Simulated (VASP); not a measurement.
# BaIrO3 (Pm-3m) in VASP: notebook, part 2 of 2

VASP 6.6.1.

## (3) Electric field gradients, r2SCAN

Contents of POSCAR:

```
BaIrO3
1.0
    4.1009000000      0.0000000000      0.0000000000
    0.0000000000      4.1009000000      0.0000000000
    0.0000000000      0.0000000000      4.1009000000
Ba Ir O
1 1 3
Direct
    0.5000000000      0.5000000000      0.5000000000
    0.0000000000      0.0000000000      0.0000000000
    0.5000000000      0.0000000000      0.0000000000
    0.0000000000      0.5000000000      0.0000000000
    0.0000000000      0.0000000000      0.5000000000
```

Contents of INCAR.step1:

```
SYSTEM = BaIrO3
PREC = Accurate
ENCUT = 520
ISMEAR = -1
SIGMA = 0.05
LREAL = .FALSE.
LASPH = .TRUE.
NELM = 100
NBANDS = 26
GGA = PE
ALGO = Normal
EDIFF = 1E-4
LWAVE = .TRUE.
LCHARG = .FALSE.
```

Contents of INCAR.step2:

```
SYSTEM = BaIrO3
PREC = Accurate
ENCUT = 520
EDIFF = 1E-8
ISMEAR = -1
SIGMA = 0.05
LREAL = .FALSE.
LASPH = .TRUE.
NELM = 100
ALGO = Normal
ISIF = 2
LWAVE = .FALSE.
LCHARG = .FALSE.
METAGGA = R2SCAN
LMIXTAU = .TRUE.
LEFG = .TRUE.
NBANDS = 26
ISTART = 1
```

Contents of KPOINTS:

```
regular mesh
0
G
  7 7 7
  0 0 0
```

Potentials or basis: VASP PAW PBE potentials, release 64 (Ba_sv, Ir, O).

Started as:

```bash
cat potpaw_PBE.64/Ba_sv/POTCAR potpaw_PBE.64/Ir/POTCAR potpaw_PBE.64/O/POTCAR > POTCAR
cp INCAR.step1 INCAR
mpirun -np 1 vasp_std > vasp.out
cp INCAR.step2 INCAR
mpirun -np 1 vasp_std > vasp.out
```

OUTCAR:

```text
SYSTEM = BaIrO3
   PREC = Accurate
   ENCUT = 520
   EDIFF = 1E-8
   ISMEAR = -1
   LREAL = .FALSE.
   LASPH = .TRUE.
   NELM = 100
   ISIF = 2
   METAGGA = R2SCAN
   ISTART = 1

 ion  position               nearest neighbor table
   1  0.500  0.500  0.500-   3 2.90   4 2.90   5 2.90   3 2.90   4 2.90   3 2.90   5 2.90   3 2.90
                             4 2.90   5 2.90   4 2.90   5 2.90   2 3.55   2 3.55   2 3.55   2 3.55
   2  0.000  0.000  0.000-   3 2.05   4 2.05   5 2.05   5 2.05   4 2.05   3 2.05   1 3.55   1 3.55
                             1 3.55   1 3.55   1 3.55   1 3.55   1 3.55   1 3.55
   3  0.500  0.000  0.000-   2 2.05   2 2.05   1 2.90   1 2.90   1 2.90   1 2.90
   4  0.000  0.500  0.000-   2 2.05   2 2.05   1 2.90   1 2.90   1 2.90   1 2.90
   5  0.000  0.000  0.500-   2 2.05   2 2.05   1 2.90   1 2.90   1 2.90   1 2.90

  LATTYP: Found a simple cubic cell.
 ALAT       =     4.1009000000

  Lattice vectors:

 A1 = (   4.1009000000,   0.0000000000,   0.0000000000)
 A2 = (   0.0000000000,   4.1009000000,   0.0000000000)
 A3 = (   0.0000000000,   0.0000000000,   4.1009000000)

Analysis of symmetry for initial positions (statically):
=====================================================================
[... 785 lines left out ...]
 -----------------------------------------------------------------------------------
    total drift:                                0.000000     -0.000000      0.000000

  FREE ENERGIE OF THE ION-ELECTRON SYSTEM (eV)
  ---------------------------------------------------
  free  energy   TOTEN  =      -105.0170224426 eV

  energy  without entropy=     -104.9883675879  energy(sigma->0) =     -105.00269502

 Electric field gradients (V/A^2)
---------------------------------------------------------------------
 ion       V_xx      V_yy      V_zz      V_xy      V_xz      V_yz
---------------------------------------------------------------------
   1       0.000     0.000    -0.000     0.000    -0.000    -0.000
   2      -0.000    -0.000     0.000     0.000    -0.000     0.000
   3     164.380   -82.190   -82.190     0.000    -0.000    -0.000
   4     -82.190   164.380   -82.190    -0.000    -0.000     0.000
   5     -82.190   -82.190   164.380    -0.000     0.000     0.000
---------------------------------------------------------------------

 Electric field gradients after diagonalization (V/A^2)
 (convention: |V_zz| > |V_xx| > |V_yy|)
----------------------------------------------------------------------
 ion       V_xx      V_yy      V_zz     asymmetry (V_yy - V_xx)/ V_zz
----------------------------------------------------------------------
   1       0.000    -0.000     0.000      -1.216
   2       0.000    -0.000    -0.000       0.487
   3     -82.190   -82.190   164.380       0.000
   4     -82.190   -82.190   164.380       0.000
   5     -82.190   -82.190   164.380       0.000
----------------------------------------------------------------------

           NMR quadrupolar parameters

 Cq : quadrupolar parameter    Cq=e*Q*V_zz/h
 eta: asymmetry parameters     (V_yy - V_xx)/ V_zz
 Q  : nuclear electric quadrupole moment in mb (millibarn)
----------------------------------------------------------------------
 ion       Cq(MHz)       eta       Q (mb)
----------------------------------------------------------------------
   1       0.000      -1.216       1.000
   2      -0.000       0.487       1.000
   3       0.397       0.000       1.000
   4       0.397       0.000       1.000
   5       0.397       0.000       1.000
----------------------------------------------------------------------
```

OUTCAR.step1:

```text
SYSTEM = BaIrO3
   PREC = Accurate
   ENCUT = 520
   ISMEAR = -1
   LREAL = .FALSE.
   LASPH = .TRUE.
[... 806 lines left out ...]
      2.05045      0.00000      0.00000         0.000000      0.000000      0.000000
      0.00000      2.05045      0.00000         0.000000      0.000000      0.000000
      0.00000      0.00000      2.05045         0.000000      0.000000      0.000000
 -----------------------------------------------------------------------------------
    total drift:                                0.000000     -0.000000      0.000000

  FREE ENERGIE OF THE ION-ELECTRON SYSTEM (eV)
  ---------------------------------------------------
  free  energy   TOTEN  =       -32.9011969355 eV

  energy  without entropy=      -32.8588240617  energy(sigma->0) =      -32.88001050
```

OSZICAR.step1:

```text
N       E                     dE             d eps       ncg     rms          rms(c)
DAV:   1     0.309484440705E+03    0.30948E+03   -0.18394E+04  1040   0.135E+03
DAV:   2    -0.131498370478E+02   -0.32263E+03   -0.30810E+03  1170   0.335E+02
DAV:   3    -0.395114153067E+02   -0.26362E+02   -0.25690E+02  1334   0.104E+02
DAV:   4    -0.405327740870E+02   -0.10214E+01   -0.10178E+01  1546   0.177E+01
DAV:   5    -0.405516543427E+02   -0.18880E-01   -0.18849E-01  1330   0.218E+00    0.308E+01
DAV:   6    -0.339159805443E+02    0.66357E+01   -0.36475E+01  1492   0.493E+01    0.211E+01
DAV:   7    -0.330495647607E+02    0.86642E+00   -0.59378E+00  1498   0.252E+01    0.976E+00
DAV:   8    -0.329257102690E+02    0.12385E+00   -0.75893E-01  1630   0.975E+00    0.359E+00
DAV:   9    -0.329061518827E+02    0.19558E-01   -0.46941E-02  1362   0.231E+00    0.972E-01
DAV:  10    -0.329010789795E+02    0.50729E-02   -0.14926E-02  1540   0.137E+00    0.157E-01
DAV:  11    -0.329011352986E+02   -0.56319E-04   -0.14895E-03  1422   0.266E-01    0.604E-02
DAV:  12    -0.329011969355E+02   -0.61637E-04   -0.14602E-04  1002   0.108E-01
   1 F= -.32901197E+02 E0= -.32880010E+02  d E =-.423729E-01
```

It took 2.2 min on 1 thread of AMD EPYC 7R13 (Zen 3), shared host; peak memory 0.17 GiB.

Results:

| Property | Result |
| --- | --- |
| Free energy | -105.0170 eV |
| Pressure | -6.2 GPa |
| Band gap on the k mesh | zero (an odd number of electrons rules out a gap without spin polarisation) |
| Largest electric field gradient by atom | Ba +0.0; Ir +0.0; O +164.4 V/Å² |

Electric field gradients, principal values (V/Å²):
| atom | least | middle | greatest (by size) |
| --- | --- | --- | --- |
| 1 Ba | 0.000 | 0.000 | 0.000 |
| 2 Ir | 0.000 | 0.000 | 0.000 |
| 3 O | -82.190 | -82.190 | 164.380 |
| 4 O | -82.190 | -82.190 | 164.380 |
| 5 O | -82.190 | -82.190 | 164.380 |

Caveat: the cell stands under tension; without QUAD_EFG the Cq values of the log hold for a quadrupole moment of 1 mb, not for the nuclei; the PAW data sets were made with another functional, which shifts forces and pressure a little; spin-orbit coupling is left out, which moves the levels of the heavy elements; an odd number of electrons without spin polarisation forces a metal; a magnetic or distorted state may lie lower.

## (4) Electric field gradients, r2SCAN

POSCAR is that of step 3.

Contents of INCAR.step1:

```
PREC = Accurate
ENCUT = 520
ISMEAR = -1
SIGMA = 0.05
LREAL = F
LASPH = T
NELM = 100
NBANDS = 26
GGA = PE
ALGO = Normal
EDIFF = 1E-4
LWAVE = T
LCHARG = F
```

Contents of INCAR.step2:

```
PREC = Accurate
ENCUT = 520
EDIFF = 1E-8
ISMEAR = -1
SIGMA = 0.05
LREAL = F
LASPH = T
NELM = 100
ALGO = Normal
ISIF = 2
LWAVE = F
LCHARG = F
METAGGA = R2SCAN
LMIXTAU = T
LEFG = T
NBANDS = 26
ISTART = 1
```

Contents of KPOINTS:

```
Automatic mesh
0
Gamma
  7 7 7
```

Potentials or basis: VASP PAW PBE potentials, release 64 (Ba_sv, Ir, O).

Started as:

```bash
cat potpaw_PBE.64/Ba_sv/POTCAR potpaw_PBE.64/Ir/POTCAR potpaw_PBE.64/O/POTCAR > POTCAR
cp INCAR.step1 INCAR
mpirun -np 1 vasp_std > vasp.out
cp INCAR.step2 INCAR
mpirun -np 1 vasp_std > vasp.out
```

OUTCAR:

```text
PREC = Accurate
   ENCUT = 520
   EDIFF = 1E-8
   ISMEAR = -1
   LREAL = F
   LASPH = T
   NELM = 100
   ISIF = 2
   METAGGA = R2SCAN
   ISTART = 1

 ion  position               nearest neighbor table
   1  0.500  0.500  0.500-   3 2.90   4 2.90   5 2.90   3 2.90   4 2.90   3 2.90   5 2.90   3 2.90
                             4 2.90   5 2.90   4 2.90   5 2.90   2 3.55   2 3.55   2 3.55   2 3.55
   2  0.000  0.000  0.000-   3 2.05   4 2.05   5 2.05   5 2.05   4 2.05   3 2.05   1 3.55   1 3.55
                             1 3.55   1 3.55   1 3.55   1 3.55   1 3.55   1 3.55
   3  0.500  0.000  0.000-   2 2.05   2 2.05   1 2.90   1 2.90   1 2.90   1 2.90
   4  0.000  0.500  0.000-   2 2.05   2 2.05   1 2.90   1 2.90   1 2.90   1 2.90
   5  0.000  0.000  0.500-   2 2.05   2 2.05   1 2.90   1 2.90   1 2.90   1 2.90

  LATTYP: Found a simple cubic cell.
 ALAT       =     4.1009000000

  Lattice vectors:

 A1 = (   4.1009000000,   0.0000000000,   0.0000000000)
 A2 = (   0.0000000000,   4.1009000000,   0.0000000000)
 A3 = (   0.0000000000,   0.0000000000,   4.1009000000)

Analysis of symmetry for initial positions (statically):
=====================================================================
 Subroutine PRICEL returns:
 Original cell was already a primitive cell.

 Routine SETGRP: Setting up the symmetry group for a
 simple cubic supercell.

 Subroutine GETGRP returns: Found 48 space group operations
 (whereof 48 operations were pure point group operations)
 out of a pool of 48 trial point group operations.

The static configuration has the point symmetry O_h .

Analysis of symmetry for dynamics (positions and initial velocities):
=====================================================================
 Subroutine PRICEL returns:
 Original cell was already a primitive cell.

 Routine SETGRP: Setting up the symmetry group for a
 simple cubic supercell.
[... 746 lines left out ...]
  Total       -2.6865017     -2.6865017     -2.6865017      0.0000000     -0.0000000     -0.0000000
  in kB      -62.4108604    -62.4108604    -62.4108604      0.0000000     -0.0000000     -0.0000000
  external PRESSURE =     -62.4108604 kB  Pullay stress =       0.0000000 kB

 VOLUME and BASIS-vectors are now :
 -----------------------------------------------------------------------------
  energy-cutoff  :      520.00
  volume of cell :       68.97
      direct lattice vectors                 reciprocal lattice vectors
     4.100900000  0.000000000  0.000000000     0.243848911  0.000000000  0.000000000
     0.000000000  4.100900000  0.000000000     0.000000000  0.243848911  0.000000000
     0.000000000  0.000000000  4.100900000     0.000000000  0.000000000  0.243848911

 POSITION                                       TOTAL-FORCE (eV/Angst)
 -----------------------------------------------------------------------------------
      2.05045      2.05045      2.05045         0.000000      0.000000      0.000000
      0.00000      0.00000      0.00000         0.000000      0.000000      0.000000
      2.05045      0.00000      0.00000         0.000000      0.000000      0.000000
      0.00000      2.05045      0.00000         0.000000      0.000000      0.000000
      0.00000      0.00000      2.05045         0.000000      0.000000      0.000000
 -----------------------------------------------------------------------------------
    total drift:                                0.000000     -0.000000      0.000000

  FREE ENERGIE OF THE ION-ELECTRON SYSTEM (eV)
  ---------------------------------------------------
  free  energy   TOTEN  =      -105.0170224426 eV

  energy  without entropy=     -104.9883675879  energy(sigma->0) =     -105.00269502

 Electric field gradients (V/A^2)
---------------------------------------------------------------------
 ion       V_xx      V_yy      V_zz      V_xy      V_xz      V_yz
---------------------------------------------------------------------
   1       0.000     0.000    -0.000     0.000    -0.000    -0.000
   2      -0.000    -0.000     0.000     0.000    -0.000     0.000
   3     164.380   -82.190   -82.190     0.000    -0.000    -0.000
   4     -82.190   164.380   -82.190    -0.000    -0.000     0.000
   5     -82.190   -82.190   164.380    -0.000     0.000     0.000
---------------------------------------------------------------------

 Electric field gradients after diagonalization (V/A^2)
 (convention: |V_zz| > |V_xx| > |V_yy|)
----------------------------------------------------------------------
 ion       V_xx      V_yy      V_zz     asymmetry (V_yy - V_xx)/ V_zz
----------------------------------------------------------------------
   1       0.000    -0.000     0.000      -1.216
   2       0.000    -0.000    -0.000       0.487
   3     -82.190   -82.190   164.380       0.000
   4     -82.190   -82.190   164.380       0.000
   5     -82.190   -82.190   164.380       0.000
----------------------------------------------------------------------

           NMR quadrupolar parameters

 Cq : quadrupolar parameter    Cq=e*Q*V_zz/h
 eta: asymmetry parameters     (V_yy - V_xx)/ V_zz
 Q  : nuclear electric quadrupole moment in mb (millibarn)
----------------------------------------------------------------------
 ion       Cq(MHz)       eta       Q (mb)
----------------------------------------------------------------------
   1       0.000      -1.216       1.000
   2      -0.000       0.487       1.000
   3       0.397       0.000       1.000
   4       0.397       0.000       1.000
   5       0.397       0.000       1.000
----------------------------------------------------------------------
```

OSZICAR.step1:

```text
N       E                     dE             d eps       ncg     rms          rms(c)
DAV:   1     0.309484440705E+03    0.30948E+03   -0.18394E+04  1040   0.135E+03
DAV:   2    -0.131498370478E+02   -0.32263E+03   -0.30810E+03  1170   0.335E+02
DAV:   3    -0.395114153067E+02   -0.26362E+02   -0.25690E+02  1334   0.104E+02
DAV:   4    -0.405327740870E+02   -0.10214E+01   -0.10178E+01  1546   0.177E+01
DAV:   5    -0.405516543427E+02   -0.18880E-01   -0.18849E-01  1330   0.218E+00    0.308E+01
DAV:   6    -0.339159805443E+02    0.66357E+01   -0.36475E+01  1492   0.493E+01    0.211E+01
DAV:   7    -0.330495647607E+02    0.86642E+00   -0.59378E+00  1498   0.252E+01    0.976E+00
DAV:   8    -0.329257102690E+02    0.12385E+00   -0.75893E-01  1630   0.975E+00    0.359E+00
DAV:   9    -0.329061518827E+02    0.19558E-01   -0.46941E-02  1362   0.231E+00    0.972E-01
DAV:  10    -0.329010789795E+02    0.50729E-02   -0.14926E-02  1540   0.137E+00    0.157E-01
DAV:  11    -0.329011352986E+02   -0.56319E-04   -0.14895E-03  1422   0.266E-01    0.604E-02
DAV:  12    -0.329011969355E+02   -0.61637E-04   -0.14602E-04  1002   0.108E-01
   1 F= -.32901197E+02 E0= -.32880010E+02  d E =-.423729E-01
```

Wall time 2.1 min (1 thread of AMD EPYC 7R13 (Zen 3), shared host); peak memory 0.16 GiB.

Results:

- Free energy: -105.0170 eV
- Pressure: -6.2 GPa
- Band gap on the k mesh: zero (an odd number of electrons rules out a gap without spin polarisation)
- Largest electric field gradient by atom: Ba +0.0; Ir +0.0; O +164.4 V/Å²

Levels at points of the mesh, in eV from the Fermi level:
```
           k point  band 16  band 17  band 18  band 19  band 20  band 21  band 22  band 23
(0.00, 0.00, 0.00)    -2.77    -2.13    -2.13    -2.13    -0.25    -0.25     4.01     4.01
```

Electric field gradients, principal values (V/Å²):
| atom | least | middle | greatest (by size) |
| --- | --- | --- | --- |
| 1 Ba | 0.000 | 0.000 | 0.000 |
| 2 Ir | 0.000 | 0.000 | 0.000 |
| 3 O | -82.190 | -82.190 | 164.380 |
| 4 O | -82.190 | -82.190 | 164.380 |
| 5 O | -82.190 | -82.190 | 164.380 |

Caveat: the cell stands under tension; without QUAD_EFG the Cq values of the log hold for a quadrupole moment of 1 mb, not for the nuclei; the PAW data sets were made with another functional, which shifts forces and pressure a little; spin-orbit coupling is left out, which moves the levels of the heavy elements; an odd number of electrons without spin polarisation forces a metal; a magnetic or distorted state may lie lower.
